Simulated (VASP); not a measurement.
# NaCl (Cmme) in VASP: single point with PBEsol

Aim: the single point of NaCl with PBEsol.

All numbers are computed with VASP 6.6.1; they aren't measurements. Logs are shortened: lines on timing, memory, paths and dates and some standing lists are left out, and cuts for length are marked.

### 1 The cell of the first run

It takes space group Cmme (No. 67, orthorhombic). Conventional cell: a = 6.895 Å, b = 13.789 Å, c = 3.447 Å, α = 90.00°, β = 90.00°, γ = 90.00°. Na (site symmetry 222) has 8 Cl at 2.81 to 3.18 Å and 6 Na at 3.45 Å within 3.7 Å. Na (site symmetry 2/m) has 8 Cl at 2.81 to 3.18 Å and 6 Na at 3.45 Å within 3.7 Å. Cl (site symmetry m) has 8 Na at 2.81 to 3.18 Å and 6 Cl at 3.45 to 3.51 Å within 3.7 Å.

### 2 Single point, PBEsol (atoms displaced along a vibrational mode)

Contents of INCAR:

```
PREC = Accurate ; ENCUT = 520
EDIFF = 1E-7 ; ISMEAR = 0
SIGMA = 0.02 ; LREAL = False
LASPH = True ; NELM = 60
ALGO = Normal ; ISIF = 2
LWAVE = False ; LCHARG = False
GGA = PS ; NBANDS = 38
```

Contents of KPOINTS:

```
Automatic mesh
0
Gamma
  8 4 4
```

Contents of POSCAR:

```
NaCl
1.0
   -3.4472980293      0.0000000000      0.0000000000
    0.0000000000      0.0000000000     -6.8945960586
    0.0000000000     -6.8945960586     -3.4472980293
Na Cl
4 4
Direct
    0.0000000000      0.7500000000      0.5000000000
    0.0000000000      0.2500000000      0.5000000000
    0.0000000000      0.5000000000      0.0000000000
    0.0000000000      0.0000000000      0.0000000000
    0.4071736771      0.6250000000      0.2500000000
    0.5928263229      0.1250000000      0.2500000000
    0.5928263229      0.3750000000      0.7500000000
    0.4071736771      0.8750000000      0.7500000000
```

Potentials or basis: VASP PAW PBE potentials, release 64 (Na_pv, Cl).

Command:

```sh
$ cat potpaw_PBE.64/Na_pv/POTCAR potpaw_PBE.64/Cl/POTCAR > POTCAR
$ mpirun -np 1 vasp_std > vasp.out
```

OUTCAR:

```text
PREC = Accurate
   ENCUT = 520
   EDIFF = 1E-7
   ISMEAR = 0
   LREAL = False
   LASPH = True
   NELM = 60
   ISIF = 2
   GGA = PS

 ion  position               nearest neighbor table
   1  0.000  0.750  0.500-
   2  0.000  0.250  0.500-
   3  0.000  0.500  0.000-
   4  0.000  0.000  0.000-
   5  0.407  0.625  0.250-
   6  0.593  0.125  0.250-
   7  0.593  0.375  0.750-
   8  0.407  0.875  0.750-

  LATTYP: Found a base centered orthorhombic cell.
 ALAT       =     6.8945960586
 B/A-ratio  =     2.0000000000
 C/A-ratio  =     0.5000000000

  Lattice vectors:

 A1 = (   0.0000000000,   6.8945960586,  -3.4472980293)
 A2 = (   0.0000000000,  -6.8945960586,  -3.4472980293)
 A3 = (  -3.4472980293,   0.0000000000,   0.0000000000)

Analysis of symmetry for initial positions (statically):
=====================================================================
 Subroutine PRICEL returns:
 Original cell was already a primitive cell.

 Routine SETGRP: Setting up the symmetry group for a
 base centered orthorhombic supercell.

 Subroutine GETGRP returns: Found  8 space group operations
 (whereof  4 operations were pure point group operations)
 out of a pool of  8 trial point group operations.

The static configuration has the point symmetry C_2h.
 The point group associated with its full space group is D_2h.

Analysis of symmetry for dynamics (positions and initial velocities):
=====================================================================
 Subroutine PRICEL returns:
 Original cell was already a primitive cell.

 Routine SETGRP: Setting up the symmetry group for a
 base centered orthorhombic supercell.

 Subroutine GETGRP returns: Found  8 space group operations
 (whereof  4 operations were pure point group operations)
 out of a pool of  8 trial point group operations.

The dynamic configuration has the point symmetry C_2h.
 The point group associated with its full space group is D_2h.

 Subroutine INISYM returns: Found  8 space group operations
 (whereof  4 operations are pure point group operations),
 and found     1 'primitive' translations

----------------------------------------------------------------------------------------

                                     Primitive cell

  volume of cell :     163.8689

  direct lattice vectors                    reciprocal lattice vectors
    -3.447298029  0.000000000  0.000000000    -0.290082259  0.000000000  0.000000000
     0.000000000  0.000000000 -6.894596059     0.000000000  0.072520565 -0.145041130
     0.000000000 -6.894596059 -3.447298029     0.000000000 -0.145041130  0.000000000

  length of vectors
     3.447298029  6.894596059  7.708392732     0.290082259  0.162160913  0.145041130

  position of ions in fractional coordinates (direct lattice)
     0.000000000  0.750000000  0.500000000
     0.000000000  0.250000000  0.500000000
     0.000000000  0.500000000  0.000000000
     0.000000000  0.000000000  0.000000000
     0.407173677  0.625000000  0.250000000
     0.592826323  0.125000000  0.250000000
     0.592826323  0.375000000  0.750000000
     0.407173677  0.875000000  0.750000000

  ion indices of the primitive-cell ions
   primitive index   ion index
                 1           1
                 2           2
                 3           3
                 4           4
                 5           5
                 6           6
                 7           7
                 8           8

----------------------------------------------------------------------------------------

 KPOINTS: Automatic mesh

Automatic generation of k-mesh.
 Grid dimensions read from file:
 generate k-points for:    8    4    4

 Generating k-lattice:

  Cartesian coordinates                     Fractional coordinates (reciprocal lattice)
    -0.036260282  0.000000000  0.000000000     0.125000000  0.000000000  0.000000000
     0.000000000  0.018130141 -0.036260282     0.000000000  0.250000000  0.000000000
     0.000000000 -0.036260282  0.000000000     0.000000000  0.000000000  0.250000000

  Length of vectors
     0.036260282  0.040540228  0.036260282

  Shift w.r.t. Gamma in fractional coordinates (k-lattice)
     0.000000000  0.000000000  0.000000000

 Subroutine IBZKPT returns following result:
 ===========================================

 Found     35 irreducible k-points:

 Following reciprocal coordinates:
            Coordinates               Weight
  0.000000  0.000000  0.000000      1.000000
  0.125000  0.000000  0.000000      2.000000
  0.250000  0.000000  0.000000      2.000000
  0.375000  0.000000  0.000000      2.000000
  0.500000  0.000000  0.000000      1.000000
  0.000000  0.250000  0.000000      4.000000
[... 16 lines left out ...]
  0.250000  0.500000  0.250000      4.000000
  0.375000  0.500000  0.250000      4.000000
 [... further k-points ...]
   k-points           NKPTS =     35   k-points in BZ     NKDIM =     35   number of bands    NBANDS=     38
   number of dos      NEDOS =    301   number of ions     NIONS =      8
   total plane-waves  NPLWV =  90720
   dimension x,y,z NGX =    28 NGY =   54 NGZ =   60
   dimension x,y,z NGXF=    56 NGYF=  108 NGZF=  120
   ions per type =               4   4
   NGX,Y,Z   is equivalent  to a cutoff of  13.50, 13.02, 12.94 a.u.
   NGXF,Y,Z  is equivalent  to a cutoff of  27.01, 26.04, 25.88 a.u.
 SYSTEM =  unknown system
   PREC   = accura    normal or accurate (medium, high low for compatibility)
   ISTART =      0    job   : 0-new  1-cont  2-samecut
   ICHARG =      2    charge: 1-file 2-atom 10-const
   ISPIN  =      1    spin polarized calculation?
   LNONCOLLINEAR =      F non collinear calculations
   LSORBIT =      F    spin-orbit coupling
   LASPH  =      T    aspherical Exc in radial PAW
   ENCUT  =  520.0 eV  38.22 Ry    6.18 a.u.   6.41 12.82 14.33*2*pi/ulx,y,z
   NELM   =     60;   NELMIN=  2; NELMDL= -5     # of ELM steps
   EDIFF  = 0.1E-06   stopping-criterion for ELM
   LREAL  =      F    real-space projection
   EDIFFG = 0.1E-05   stopping-criterion for IOM
   NSW    =      0    number of steps for IOM
   IBRION =     -1    ionic relax: 0-MD 1-quasi-New 2-CG
   NFREE  =      0    steps in history (QN), initial steepest desc. (CG)
   ISIF   =      2    stress and relaxation
   ISYM   =      2    0-nonsym 1-usesym 2-fastsym
   POTIM  = 0.5000    time-step for ionic-motion
   TEBEG  =    0.0;   TEEND  =   0.0 temperature during run
   PSTRESS=    0.0 pullay stress
   NELECT =      56.0000    total number of electrons
   NUPDOWN=      -1.0000    fix difference up-down
   EMIN   =  10.00;   EMAX   =-10.00  energy-range for DOS
   EFERMI =   0.00;   METHOD = LEGACY
   ISMEAR =     0;   SIGMA  =   0.02  broadening in eV -4-tet -1-fermi 0-gaus
   EFERMI_NEDOS =   21; number of points for ismear=-14 and -15
   IALGO  =     38    algorithm
   IMIX   =      4    mixing-type and parameters
     AMIX     =   0.40;   BMIX     =  1.00
     AMIX_MAG =   1.60;   BMIX_MAG =  1.00
  volume/ion in A,a.u.               =      20.48       138.23
  Fermi-wavevector in a.u.,A,eV,Ry     =   1.144560  2.162905 17.823881  1.310018
  Thomas-Fermi vector in A             =   2.281252
   LORBIT       =      0    0 simple, 1 ext, 2 COOP (PROOUT), +10 PAW based schemes
   GGA     = PS    functional components
   LHFCALC =     F    Hartree Fock is set to
   AEXX    =    0.0000 exact exchange contribution
   IVDW    =     0    specifies the selected vdW correction
   LEPSILON=     F    determine dielectric tensor
   LRPA    =     F    only Hartree local field effects (RPA)
 non-spin polarized calculation
 Gauss-broadening in eV      SIGMA  =   0.02
  energy-cutoff  :      520.00
  volume of cell :      163.87
 maximum number of plane-waves:      4457
 NGX is ok and might be reduce to    28
   NGX = 13   NGY = 25   NGZ = 29

 number of electron      56.0000024 magnetization

 Free energy of the ion-electron system (eV)
  ---------------------------------------------------
  ext. energy  EPLUGINS =         0.00000000
  ---------------------------------------------------
  free energy    TOTEN  =       -26.96409176 eV

  energy without entropy =      -26.96409176  energy(sigma->0) =      -26.96409176

 E-fermi :   0.6873     XC(G=0):  -8.7826

 val. band max:        0.5505344848   @ k =   0.0000   0.0000   0.5000
 cond. band min:       4.7412723517   @ k =   0.0000   0.0000   0.0000
 fundamental gap:      4.1907378668
 Fermi energy:         0.6872994290

 k-point     1 :       0.0000    0.0000    0.0000
  band No.  band energies     occupation
      1     -21.1318      2.00000
      2     -21.1216      2.00000
      3     -21.0978      2.00000
      4     -21.0971      2.00000
      5     -21.0955      2.00000
      6     -21.0868      2.00000
[... 30 lines left out ...]
     37       9.6413      0.00000
     38      11.2828      0.00000

 k-point     2 :       0.1250    0.0000    0.0000
  band No.  band energies     occupation
      1     -21.1312      2.00000
      2     -21.1199      2.00000
      3     -21.1017      2.00000
      4     -21.0957      2.00000
      5     -21.0947      2.00000
      6     -21.0931      2.00000
[... 30 lines left out ...]
     37       9.8929      0.00000
     38      10.5502      0.00000

 k-point     3 :       0.2500    0.0000    0.0000
  band No.  band energies     occupation
      1     -21.1319      2.00000
      2     -21.1159      2.00000
      3     -21.1132      2.00000
      4     -21.1065      2.00000
      5     -21.0928      2.00000
      6     -21.0924      2.00000
[... 30 lines left out ...]
     37       9.7815      0.00000
     38       9.7949      0.00000

 k-point     4 :       0.3750    0.0000    0.0000
  band No.  band energies     occupation
      1     -21.1390      2.00000
      2     -21.1263      2.00000
      3     -21.1137      2.00000
      4     -21.1119      2.00000
      5     -21.0987      2.00000
      6     -21.0919      2.00000
[... 30 lines left out ...]
     37       9.9794      0.00000
     38       9.9939      0.00000
[... 703 lines left out ...]
      4     -21.0995      2.00000
      5     -21.0847      2.00000
      6     -21.0844      2.00000
[... 30 lines left out ...]
     37       9.9867      0.00000
     38      10.3565      0.00000

 k-point    23 :       0.2500    0.5000    0.2500
  band No.  band energies     occupation
      1     -21.1202      2.00000
      2     -21.1200      2.00000
      3     -21.1104      2.00000
      4     -21.0971      2.00000
      5     -21.0911      2.00000
      6     -21.0908      2.00000
[... 30 lines left out ...]
     37       9.9853      0.00000
     38      10.1886      0.00000

 k-point    24 :       0.3750    0.5000    0.2500
  band No.  band energies     occupation
      1     -21.1322      2.00000
      2     -21.1318      2.00000
      3     -21.1073      2.00000
      4     -21.0972      2.00000
      5     -21.0965      2.00000
      6     -21.0940      2.00000
[... 30 lines left out ...]
     37       9.4861      0.00000
     38       9.9887      0.00000

 [... further k-points ...]

------------------------ aborting loop because EDIFF is reached ----------------------------------------

  FORCE on cell =-STRESS in cart. coord.  units (eV):
  Direction    XX          YY          ZZ          XY          YZ          ZX
  --------------------------------------------------------------------------------------
  -------------------------------------------------------------------------------------
  Total        1.4029930      0.4731085      0.0326545      0.0000000      0.0000000      0.0000000
  in kB       13.7173303      4.6256726      0.3192697      0.0000000      0.0000000      0.0000000
  external PRESSURE =       6.2207576 kB  Pullay stress =       0.0000000 kB

 VOLUME and BASIS-vectors are now :
 -----------------------------------------------------------------------------
  energy-cutoff  :      520.00
  volume of cell :      163.87
      direct lattice vectors                 reciprocal lattice vectors
    -3.447298029  0.000000000  0.000000000    -0.290082259  0.000000000  0.000000000
     0.000000000  0.000000000 -6.894596059     0.000000000  0.072520565 -0.145041130
     0.000000000 -6.894596059 -3.447298029     0.000000000 -0.145041130  0.000000000

 POSITION                                       TOTAL-FORCE (eV/Angst)
 -----------------------------------------------------------------------------------
      0.00000     -3.44730     -6.89460         0.000000     -0.000000     -0.000000
      0.00000     -3.44730     -3.44730         0.000000     -0.000000      0.000000
      0.00000      0.00000     -3.44730         0.000000     -0.000000     -0.000000
      0.00000      0.00000      0.00000         0.000000     -0.000000      0.000000
     -1.40365     -1.72365     -5.17095         0.016950     -0.047734     -0.000000
     -2.04365     -1.72365     -1.72365        -0.016950     -0.047734     -0.000000
     -2.04365     -5.17095     -5.17095        -0.016950      0.047734      0.000000
     -1.40365     -5.17095     -8.61825         0.016950      0.047734      0.000000
 -----------------------------------------------------------------------------------
    total drift:                                0.000000     -0.000000     -0.000000

  FREE ENERGIE OF THE ION-ELECTRON SYSTEM (eV)
  ---------------------------------------------------
  free  energy   TOTEN  =       -26.9640917589 eV

  energy  without entropy=      -26.9640917589  energy(sigma->0) =      -26.96409176
```

Wall time 3 min (1 thread of AMD EPYC 9R45 (Zen 5), shared host); peak memory 0.34 GiB.

What came out:

```
Free energy            : -26.9641 eV
Pressure               : 0.6 GPa
Largest force          : 0.051 eV/Å
Band gap on the k mesh : 4.19 eV (least direct gap 4.22 eV)
```

Forces on the atoms (eV/Å):
```
Na   0.000  0.000  0.000
Na   0.000  0.000  0.000
Na   0.000  0.000  0.000
Na   0.000  0.000  0.000
Cl   0.017 -0.048  0.000
Cl  -0.017 -0.048  0.000
Cl  -0.017  0.048  0.000
Cl   0.017  0.048  0.000
```

Caveat: the cell differs from its parent crystal (atoms displaced along a vibrational mode); the PAW data sets were made with another functional, which shifts forces and pressure a little. A k mesh can miss the band edges.
